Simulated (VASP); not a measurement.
**Which magnetic order does InNi2SbO6 take?**

Is InNi2SbO6 a ferromagnet or an antiferromagnet at this level? The start is a computed cell from the Materials Project.

Program: VASP 6.6.1. Level of theory: PBE, DFT+U (Ni d 6 eV), spin-polarised, from parallel moments; plane waves and PAW (In_d, Ni, Sb, O), in the first sound run; inputs show where later runs differ. Results are calculated unless marked as measured.

### Step 1. The starting structure

Symmetry: R3, No. 146, trigonal system. Conventional cell: a = 5.286 Å, b = 5.286 Å, c = 14.240 Å, α = 90.00°, β = 90.00°, γ = 120.00°. Nearest to In lie 6 O at 2.13 to 2.29 Å. Nearest to Ni lie 6 O at 2.05 to 2.15 Å. Nearest to Ni lie 6 O at 2.08 to 2.16 Å. Nearest to Sb lie 6 O at 2.00 to 2.06 Å. Nearest to O lie 1 Sb at 2.00 Å and 2 Ni at 2.08 to 2.15 Å and 1 In at 2.29 Å. Nearest to O lie 2 Ni at 2.05 to 2.16 Å and 1 Sb at 2.06 Å and 1 In at 2.13 Å. Farther neighbours and most contacts between anions are not listed.

As a file:

```cif
data_structure
_symmetry_space_group_name_H-M 'R3:H'
_symmetry_Int_Tables_number 146
_cell_length_a 5.2863
_cell_length_b 5.2863
_cell_length_c 14.2400
_cell_angle_alpha 90.000
_cell_angle_beta 90.000
_cell_angle_gamma 120.000
_cell_volume 344.62
loop_
_atom_site_label
_atom_site_type_symbol
_atom_site_symmetry_multiplicity
_atom_site_Wyckoff_symbol
_atom_site_fract_x
_atom_site_fract_y
_atom_site_fract_z
_atom_site_occupancy
In1 In 3 a 0.66667 0.33333 0.12765 1
Ni1 Ni 3 a 0.00000 0.00000 0.00163 1
Ni2 Ni 3 a 0.33333 0.66667 0.17349 1
Sb1 Sb 3 a 0.00000 0.00000 0.30405 1
O1 O 9 b 0.34820 0.02540 0.23894 1
O2 O 9 b 0.31830 0.36880 0.06666 1
```

### Step 2. Magnetic order, 10 atoms, start order ferro

Each run starts from other signs of the moments at the same geometry and cutoff; gentle mixing helps it keep them. Any wave vector in a name is a fraction of the reciprocal vectors of the first cell as typed.

Input file INCAR:

```
SYSTEM = InNi2SbO6
PREC = Normal
ENCUT = 480
EDIFF = 1E-06
NELM = 150
ISMEAR = -1
SIGMA = 0.1
LREAL = .FALSE.
ALGO = Normal
GGA = PE
NBANDS = 47
ISPIN = 2
MAGMOM = 0 2 2 0 0 0 0 0 0 0
LDAU = .TRUE.
LDAUTYPE = 2
LDAUL = -1 2 -1 -1
LDAUU = 0 6 0 0
LDAUJ = 0 0 0 0
LDAUPRINT = 1
LASPH = .TRUE.
LMAXMIX = 4
LORBIT = 11
LWAVE = .FALSE.
LCHARG = .TRUE.
KPAR = 4
AMIX = 0.2
BMIX = 1E-04
AMIX_MAG = 0.8
BMIX_MAG = 1E-04
```

Input file POSCAR:

```
InNi2SbO6
1.0
    2.6431540372      1.5260256949      4.7466677741
   -2.6431540372      1.5260256949      4.7466677741
    0.0000000000     -3.0520513898      4.7466677741
In Ni Sb O
1 2 1 6
Direct
    0.2056830000      0.2056830000      0.2056830000
    0.9983680000      0.9983680000      0.9983680000
    0.4931743300      0.4931743300      0.4931743300
    0.6959510000      0.6959510000      0.6959510000
    0.7864580000      0.0838620000      0.4128670000
    0.0838620000      0.4128670000      0.7864580000
    0.4128670000      0.7864580000      0.0838620000
    0.3021400000      0.8828500000      0.6150450000
    0.8828500000      0.6150450000      0.3021400000
    0.6150450000      0.3021400000      0.8828500000
```

Input file KPOINTS:

```
Automatic mesh
0
Gamma
6 6 6
0 0 0
```

Potentials, in the order of the species: In_d, Ni, Sb and O (PBE family, release 64).

Started as:

```
$ mpirun -np 4 vasp_std
```

What it wrote:

```text
[banner, memory and clock lines left out]
running    4 mpi-ranks, on    1 nodes
 distrk:  each k-point on    1 cores,    4 groups
 distr:  one band on    1 cores,    1 groups

 POSCAR found type information on POSCAR InNiSbO
 POSCAR found :  4 types and      10 ions
 LDA part: xc-table for (Slater+PW92), standard interpolation
 POSCAR, INCAR and KPOINTS ok, starting setup
 FFT: planning ... GRIDC
 FFT: planning ... GRID_SOFT
 FFT: planning ... GRID
 WAVECAR not read
 entering main loop
       N       E                     dE             d eps       ncg     rms          rms(c)
DAV:   1     0.890637410756E+03    0.89064E+03   -0.32494E+04  7543   0.182E+03
DAV:   2     0.848618561174E+02   -0.80578E+03   -0.76437E+03  8302   0.494E+02
DAV:   3    -0.535331202102E+02   -0.13839E+03   -0.13428E+03  8569   0.212E+02
DAV:   4    -0.619200723097E+02   -0.83870E+01   -0.81919E+01  9177   0.550E+01
DAV:   5    -0.622457230434E+02   -0.32565E+00   -0.32458E+00 10018   0.110E+01    0.303E+01
DAV:   6    -0.546085014170E+02    0.76372E+01   -0.30481E+01 11425   0.684E+01    0.253E+01
DAV:   7    -0.552431250187E+02   -0.63462E+00   -0.10369E+01 10813   0.229E+01    0.180E+01
DAV:   8    -0.556071583657E+02   -0.36403E+00   -0.13771E+00 10688   0.121E+01    0.111E+01
DAV:   9    -0.560158934444E+02   -0.40874E+00   -0.51137E-01 12739   0.128E+01    0.421E+00
DAV:  10    -0.561032236072E+02   -0.87330E-01   -0.20009E-01 10723   0.535E+00    0.193E+00
DAV:  11    -0.561032902535E+02   -0.66646E-04   -0.11437E-01 11930   0.338E+00    0.758E-01
DAV:  12    -0.561089012660E+02   -0.56110E-02   -0.22617E-02 10293   0.168E+00    0.373E-01
DAV:  13    -0.561110215051E+02   -0.21202E-02   -0.23616E-03 10217   0.589E-01    0.199E-01
DAV:  14    -0.561116933980E+02   -0.67189E-03   -0.70415E-04 11872   0.357E-01    0.945E-02
DAV:  15    -0.561118744359E+02   -0.18104E-03   -0.47330E-04 10079   0.149E-01    0.579E-02
DAV:  16    -0.561119381179E+02   -0.63682E-04   -0.54358E-05 10960   0.781E-02    0.356E-02
DAV:  17    -0.561119759569E+02   -0.37839E-04   -0.34118E-05 12043   0.861E-02    0.145E-02
DAV:  18    -0.561119862276E+02   -0.10271E-04   -0.15697E-05 10713   0.350E-02    0.112E-02
DAV:  19    -0.561119952032E+02   -0.89756E-05   -0.48479E-06  7337   0.340E-02    0.877E-03
DAV:  20    -0.561120030231E+02   -0.78199E-05   -0.53260E-06  7839   0.303E-02    0.720E-03
DAV:  21    -0.561120093440E+02   -0.63209E-05   -0.46966E-06  6300   0.319E-02    0.518E-03
DAV:  22    -0.561120140238E+02   -0.46798E-05   -0.53174E-06  7191   0.283E-02    0.471E-03
DAV:  23    -0.561120164431E+02   -0.24194E-05   -0.22089E-06  5487   0.172E-02    0.395E-03
DAV:  24    -0.561120193021E+02   -0.28590E-05   -0.19297E-06  4712   0.243E-02    0.310E-03
DAV:  25    -0.561120217241E+02   -0.24219E-05   -0.46162E-06  6496   0.233E-02    0.284E-03
DAV:  26    -0.561120230275E+02   -0.13035E-05   -0.17203E-06  5044   0.167E-02    0.235E-03
DAV:  27    -0.561120242650E+02   -0.12375E-05   -0.19884E-06  4397   0.240E-02    0.128E-03
DAV:  28    -0.561120248948E+02   -0.62983E-06   -0.36838E-06  6298   0.171E-02
   1 F= -.56112025E+02 E0= -.56111979E+02  d E =-.908876E-04  mag=     4.0000
```

It took 2.5 min on 4 MPI ranks of AMD EPYC 7R43, shared host; peak memory 1.5 GiB.

Lines that name or quote the potential files are left out of all logs, and their timing lines are given in words.

Parts of OUTCAR (step 2):

```text
ion  position               nearest neighbor table
   1  0.206  0.206  0.206-   9 2.13   8 2.13  10 2.13   7 2.29   6 2.29   5 2.29   2 2.95   3 3.12
                             3 3.12   3 3.12   2 3.54   2 3.54   2 3.54   4 3.78   4 3.78   4 3.78
   2  0.998  0.998  0.998-  10 2.05   8 2.05   9 2.05   7 2.15   6 2.15   5 2.15   1 2.95   4 3.08
                             4 3.08   4 3.08   1 3.54   1 3.54   1 3.54
   3  0.493  0.493  0.493-   5 2.08   7 2.08   6 2.08   8 2.16  10 2.16   9 2.16   4 2.89   1 3.12
                             1 3.12   1 3.12
   4  0.696  0.696  0.696-   6 2.00   7 2.00   5 2.00   8 2.06  10 2.06   9 2.06   3 2.89   2 3.08
                             2 3.08   2 3.08   1 3.78   1 3.78   1 3.78
   5  0.786  0.084  0.413-   4 2.00   3 2.08   2 2.15   1 2.29
   6  0.084  0.413  0.786-   4 2.00   3 2.08   2 2.15   1 2.29
   7  0.413  0.786  0.084-   4 2.00   3 2.08   2 2.15   1 2.29
   8  0.302  0.883  0.615-   2 2.05   4 2.06   1 2.13   3 2.16
   9  0.883  0.615  0.302-   2 2.05   4 2.06   1 2.13   3 2.16
  10  0.615  0.302  0.883-   2 2.05   4 2.06   1 2.13   3 2.16

  LATTYP: Found a trigonal (rhomboedric) cell.
 ALAT       =     5.6432147437
 COS(alpha) =     0.5612452927

 Subroutine GETGRP returns: Found  3 space group operations
 (whereof  3 operations were pure point group operations)

The static configuration has the point symmetry C_3 .

 Found     40 irreducible k-points:

   k-points           NKPTS =     40   k-points in BZ     NKDIM =     40   number of bands    NBANDS=     47

   dimension x,y,z NGX =    30 NGY =   30 NGZ =   30
   dimension x,y,z NGXF=    60 NGYF=   60 NGZF=   60

   ENCUT  =  480.0 eV  35.28 Ry    5.94 a.u.  10.08 10.08 10.08*2*pi/ulx,y,z

   NELECT =      74.0000    total number of electrons

 k-points in reciprocal lattice and weights: Automatic mesh
   0.00000000  0.00000000  0.00000000       0.005
   0.16666667  0.00000000 -0.00000000       0.028
   0.33333333  0.00000000 -0.00000000       0.028
   0.50000000  0.00000000 -0.00000000       0.014
   0.16666667  0.16666667 -0.00000000       0.028
   0.33333333  0.16666667 -0.00000000       0.028
  -0.33333333 -0.00000000 -0.16666667       0.028
   0.50000000  0.16666667 -0.00000000       0.028
   0.50000000  0.00000000 -0.16666667       0.028
[...]
-0.33333333  0.50000000  0.33333333       0.028
   0.50000000  0.50000000  0.50000000       0.005

atom =   2  type =  2  l = 2

 onsite density matrix

spin component  1

  1.0006 -0.0244 -0.0000 -0.0045 -0.0000
 -0.0244  1.0113 -0.0000  0.0000 -0.0045
 -0.0000 -0.0000  0.9802  0.0000  0.0000
 -0.0045  0.0000  0.0000  1.0113  0.0244
 -0.0000 -0.0045  0.0000  0.0244  1.0006

spin component  2

  0.6841  0.3887 -0.0000  0.0909  0.0000
  0.3887  0.4352  0.0000  0.0000  0.0909
 -0.0000  0.0000  0.9770 -0.0000  0.0000
  0.0909  0.0000 -0.0000  0.4352 -0.3887
  0.0000  0.0909  0.0000 -0.3887  0.6841

 occupancies and eigenvectors

  o =  0.1415  v =  0.0000  0.0000  0.0000  0.0000  0.0000 -0.1350  0.0000 -0.0000  0.8055  0.5771      0.0000  0.0000  0.0000  0.0000  0.0000  0.0000  0.0000  0.0000  0.0000  0.0000
  o =  0.1415  v =  0.0000  0.0000  0.0000  0.0000  0.0000 -0.5771  0.8055  0.0000 -0.0000 -0.1350      0.0000  0.0000  0.0000  0.0000  0.0000  0.0000  0.0000  0.0000  0.0000  0.0000
  o =  0.9770  v =  0.0000  0.0000  0.0000  0.0000  0.0000 -0.0000 -0.0000  1.0000  0.0000 -0.0000      0.0000  0.0000  0.0000  0.0000  0.0000  0.0000  0.0000  0.0000  0.0000  0.0000
  o =  0.9778  v =  0.0000  0.0000  0.0000  0.0000  0.0000  0.1834 -0.0000 -0.0000  0.5926 -0.7843      0.0000  0.0000  0.0000  0.0000  0.0000  0.0000  0.0000  0.0000  0.0000  0.0000
  o =  0.9778  v =  0.0000  0.0000  0.0000  0.0000  0.0000  0.7843  0.5926  0.0000  0.0000  0.1834      0.0000  0.0000  0.0000  0.0000  0.0000  0.0000  0.0000  0.0000  0.0000  0.0000
  o =  0.9802  v = -0.0000  0.0000 -1.0000 -0.0000  0.0000  0.0000  0.0000  0.0000  0.0000  0.0000      0.0000  0.0000  0.0000  0.0000  0.0000  0.0000  0.0000  0.0000  0.0000  0.0000
  o =  0.9806  v = -0.1413  0.0000  0.0000 -0.6285  0.7649  0.0000  0.0000  0.0000  0.0000  0.0000      0.0000  0.0000  0.0000  0.0000  0.0000  0.0000  0.0000  0.0000  0.0000  0.0000
  o =  0.9806  v = -0.7649 -0.6285 -0.0000 -0.0000 -0.1413  0.0000  0.0000  0.0000  0.0000  0.0000      0.0000  0.0000  0.0000  0.0000  0.0000  0.0000  0.0000  0.0000  0.0000  0.0000
  o =  1.0313  v =  0.1142 -0.0000 -0.0000 -0.7778 -0.6180  0.0000  0.0000  0.0000  0.0000  0.0000      0.0000  0.0000  0.0000  0.0000  0.0000  0.0000  0.0000  0.0000  0.0000  0.0000
  o =  1.0313  v = -0.6180  0.7778 -0.0000 -0.0000 -0.1142  0.0000  0.0000  0.0000  0.0000  0.0000      0.0000  0.0000  0.0000  0.0000  0.0000  0.0000  0.0000  0.0000  0.0000  0.0000

atom =   3  type =  2  l = 2

 onsite density matrix

spin component  1

  0.9949  0.0217 -0.0000 -0.0014 -0.0000
  0.0217  1.0100 -0.0000  0.0000 -0.0014
 -0.0000 -0.0000  0.9823 -0.0000  0.0000
 -0.0014  0.0000 -0.0000  1.0100 -0.0217
 -0.0000 -0.0014  0.0000 -0.0217  0.9949

spin component  2

  0.6956 -0.3947 -0.0000  0.0471 -0.0000
 -0.3947  0.4150  0.0000 -0.0000  0.0471
 -0.0000  0.0000  0.9798  0.0000  0.0000
  0.0471 -0.0000  0.0000  0.4150  0.3947
 -0.0000  0.0471  0.0000  0.3947  0.6956

 occupancies and eigenvectors

  o =  0.1337  v =  0.0000  0.0000  0.0000  0.0000  0.0000  0.0683 -0.0001 -0.0000 -0.8163  0.5735      0.0000  0.0000  0.0000  0.0000  0.0000  0.0000  0.0000  0.0000  0.0000  0.0000
  o =  0.1337  v =  0.0000  0.0000  0.0000  0.0000  0.0000 -0.5735 -0.8163 -0.0000  0.0001  0.0683      0.0000  0.0000  0.0000  0.0000  0.0000  0.0000  0.0000  0.0000  0.0000  0.0000
  o =  0.9768  v =  0.0000  0.0000  0.0000  0.0000  0.0000 -0.0967  0.0000  0.0000 -0.5776 -0.8106      0.0000  0.0000  0.0000  0.0000  0.0000  0.0000  0.0000  0.0000  0.0000  0.0000
  o =  0.9768  v =  0.0000  0.0000  0.0000  0.0000  0.0000  0.8106 -0.5776  0.0000 -0.0000 -0.0967      0.0000  0.0000  0.0000  0.0000  0.0000  0.0000  0.0000  0.0000  0.0000  0.0000
  o =  0.9794  v = -0.0521  0.0000  0.0000 -0.5792 -0.8136  0.0000  0.0000  0.0000  0.0000  0.0000      0.0000  0.0000  0.0000  0.0000  0.0000  0.0000  0.0000  0.0000  0.0000  0.0000
  o =  0.9794  v =  0.8136 -0.5792  0.0000 -0.0000 -0.0521  0.0000  0.0000  0.0000  0.0000  0.0000      0.0000  0.0000  0.0000  0.0000  0.0000  0.0000  0.0000  0.0000  0.0000  0.0000
  o =  0.9798  v =  0.0000  0.0000  0.0000  0.0000  0.0000  0.0000  0.0000  1.0000  0.0000  0.0000      0.0000  0.0000  0.0000  0.0000  0.0000  0.0000  0.0000  0.0000  0.0000  0.0000
  o =  0.9823  v = -0.0000  0.0000  1.0000  0.0000  0.0000  0.0000  0.0000  0.0000  0.0000  0.0000      0.0000  0.0000  0.0000  0.0000  0.0000  0.0000  0.0000  0.0000  0.0000  0.0000
  o =  1.0255  v =  0.0370  0.0000  0.0000 -0.8152  0.5780  0.0000  0.0000  0.0000  0.0000  0.0000      0.0000  0.0000  0.0000  0.0000  0.0000  0.0000  0.0000  0.0000  0.0000  0.0000
  o =  1.0255  v = -0.5780 -0.8152  0.0000 -0.0000  0.0370  0.0000  0.0000  0.0000  0.0000  0.0000      0.0000  0.0000  0.0000  0.0000  0.0000  0.0000  0.0000  0.0000  0.0000  0.0000

 average (electrostatic) potential at core
       1 -93.8843       2 -85.2222       3 -85.4691       4 -87.2018       5 -68.6183
       6 -68.6183       7 -68.6183       8 -68.5524       9 -68.5524      10 -68.5524

 E-fermi :   6.2935

 spin component 1
 k-point     1 :       0.0000    0.0000    0.0000
  band No.  band energies     occupation
    ...
     35       4.4829      1.00000
     36       4.6913      1.00000
     37       4.6913      1.00000
     38       5.4280      0.99983
     39       5.4280      0.99983
     40       6.7764      0.00793
     41      10.6820      0.00000
     42      12.4246      0.00000
     43      13.4602      0.00000
     44      13.4602      0.00000
    ...

 k-point     2 :       0.1667    0.0000   -0.0000
  band No.  band energies     occupation
    ...
     35       4.4078      1.00000
     36       4.6525      1.00000
     37       4.8192      1.00000
     38       5.2794      0.99996
     39       5.3638      0.99991
     40       7.4259      0.00001
     41      10.7508      0.00000
     42      12.2277      0.00000
     43      12.8704      0.00000
     44      13.8317      0.00000
    ...

 k-point     3 :       0.3333    0.0000   -0.0000
  band No.  band energies     occupation
    ...
     35       4.2407      1.00000
     36       4.6163      1.00000
     37       4.7987      1.00000
     38       5.0821      0.99999
     39       5.2240      0.99998
     40       8.4722      0.00000
     41      10.4062      0.00000
     42      12.1289      0.00000
     43      12.9492      0.00000
     44      13.5979      0.00000
    ...

 k-point     4 :       0.5000    0.0000   -0.0000
  band No.  band energies     occupation
    ...
     35       4.2643      1.00000
     36       4.6003      1.00000
     37       4.6219      1.00000
     38       5.0313      1.00000
     39       5.1542      0.99999
     40       9.0963      0.00000
     41       9.9293      0.00000
     42      12.3757      0.00000
     43      12.6786      0.00000
     44      13.6892      0.00000
    ...

 k-point     5 :       0.1667    0.1667   -0.0000
  band No.  band energies     occupation
    ...
     35       4.4694      1.00000
     36       4.5903      1.00000
     37       4.7225      1.00000
     38       5.2090      0.99998
     39       5.4139      0.99985
     40       7.5782      0.00000
     41      10.7630      0.00000
     42      12.2285      0.00000
     43      12.9526      0.00000
     44      13.8223      0.00000
    ...

 k-point     6 :       0.3333    0.1667   -0.0000
  band No.  band energies     occupation
    ...
     35       4.3582      1.00000
     36       4.4982      1.00000
     37       4.7252      1.00000
     38       5.0039      1.00000
     39       5.3530      0.99992
     40       8.3903      0.00000
     41      10.5865      0.00000
     42      12.2345      0.00000
     43      12.9356      0.00000
     44      13.5578      0.00000
    ...

  Total       -1.0172389     -1.0172389     -1.0790570     -0.0007208      0.0000000     -0.0000000
  in kB      -14.1876070    -14.1876070    -15.0497937     -0.0100526      0.0000000     -0.0000000
  external PRESSURE =     -14.4750026 kB  Pullay stress =       0.0000000 kB

  energy-cutoff  :      480.00
  volume of cell :      114.87
      direct lattice vectors                 reciprocal lattice vectors
     2.643154037  1.526025695  4.746667774     0.189167938  0.109216160  0.070224703
    -2.643154037  1.526025695  4.746667774    -0.189167938  0.109216160  0.070224703
     0.000000000 -3.052051390  4.746667774     0.000000000 -0.218432320  0.070224703

 POSITION                                       TOTAL-FORCE (eV/Angst)
 -----------------------------------------------------------------------------------
      0.00000      0.00000      2.92893         0.000000      0.000000     -0.017681
      0.00000      0.00000     14.21676         0.000000      0.000000     -0.047870
      0.00000      0.00000      7.02280         0.000000      0.000000     -0.042930
      0.00000      0.00000      9.91034         0.000000      0.000000     -0.039247
      1.85707      0.06804      6.09086        -0.067421      0.059102      0.019003
     -0.86961     -1.64229      6.09086         0.084895      0.028837      0.019003
     -0.98746      1.57425      6.09086        -0.017474     -0.087939      0.019003
     -1.53491     -0.06882      8.54417        -0.015956     -0.080780      0.030240
      0.70785      1.36368      8.54417        -0.061980      0.054209      0.030240
      0.82706     -1.29486      8.54417         0.077936      0.026571      0.030240
 -----------------------------------------------------------------------------------
    total drift:                               -0.000003     -0.000001      0.003341

  FREE ENERGIE OF THE ION-ELECTRON SYSTEM (eV)
  ---------------------------------------------------
  free  energy   TOTEN  =       -56.1120248948 eV

  energy  without entropy=      -56.1119340072  energy(sigma->0) =      -56.11197945

 total charge
# of ion       s       p       d       tot
------------------------------------------
    1        0.628   0.606  10.051  11.286
    2        0.338   0.413   8.194   8.945
    3        0.326   0.387   8.168   8.881
    4        0.949   1.017   0.261   2.227
    5        1.568   3.449   0.000   5.017
    6        1.568   3.449   0.000   5.017
    7        1.568   3.449   0.000   5.017
    8        1.568   3.464   0.000   5.032
    9        1.568   3.464   0.000   5.032
   10        1.568   3.464   0.000   5.032
--------------------------------------------------
tot         11.650  23.162  26.674  61.486

 magnetization (x)
# of ion       s       p       d       tot
------------------------------------------
    1       -0.000   0.001   0.000   0.001
    2        0.007   0.008   1.786   1.801
    3        0.008   0.008   1.789   1.804
    4       -0.001   0.002   0.001   0.002
    5        0.006   0.052   0.000   0.058
    6        0.006   0.052   0.000   0.058
    7        0.006   0.052   0.000   0.058
    8        0.006   0.057   0.000   0.063
    9        0.006   0.057   0.000   0.063
   10        0.006   0.057   0.000   0.063
--------------------------------------------------
tot          0.050   0.343   3.576   3.969

[... 6 further parts left out ...]
```

The magnetic state follows from one typed start and may not be the lowest. The gap is read on the k-mesh alone, so it is an upper bound where the band edges lie off the mesh.

Numbers from this step:

| Quantity | Value |
| --- | --- |
| electronic cycles | 28 |
| electrons | 74 |
| free energy (TOTEN) | -56.1120 eV |
| Fermi energy | 6.293 eV |
| moment of the cell, from the last line of the log | 4 μB |
| metallic | no |
| gap on the k-mesh | 1.348 eV |
| least direct gap on the k-mesh | 1.348 eV |

Spin moment in the PAW sphere by atom:

| atom | spin moment in the PAW sphere (μB) |
| --- | --- |
| In1 | 0.00 |
| Ni2 | 1.80 |
| Ni3 | 1.80 |
| Sb4 | 0.00 |
| O5 | 0.06 |
| O6 | 0.06 |
| O7 | 0.06 |
| O8 | 0.06 |
| O9 | 0.06 |
| O10 | 0.06 |

Force by atom:

| atom | x (eV/Å) | y (eV/Å) | z (eV/Å) | size |
| --- | --- | --- | --- | --- |
| In1 | 0.0000 | 0.0000 | -0.0177 | 0.0177 |
| Ni2 | 0.0000 | 0.0000 | -0.0479 | 0.0479 |
| Ni3 | 0.0000 | 0.0000 | -0.0429 | 0.0429 |
| Sb4 | 0.0000 | 0.0000 | -0.0392 | 0.0392 |
| O5 | -0.0674 | 0.0591 | 0.0190 | 0.0917 |
| O6 | 0.0849 | 0.0288 | 0.0190 | 0.0917 |
| O7 | -0.0175 | -0.0879 | 0.0190 | 0.0916 |
| O8 | -0.0160 | -0.0808 | 0.0302 | 0.0877 |
| O9 | -0.0620 | 0.0542 | 0.0302 | 0.0877 |
| O10 | 0.0779 | 0.0266 | 0.0302 | 0.0877 |

(Part 1 of 3 ends here.)

[Lines on the potential files, build, host, timing and source positions are cut from VASP's logs without a mark.]

[Logs are printed without paths, hosts, clocks, repeated set-up lines and the standing remarks that a program may print on its own settings, such as how far it seeks lower states.]

[Hosts, paths, dates, database ids (printed as entryN), source tags and the programs' standing remarks are cut or masked in the printed files.]

[Runs that stopped without an error message from VASP are left out.]

[In band tables of VASP the shares of atoms and orbitals are scaled to a sum of 1 inside the atoms' spheres.]
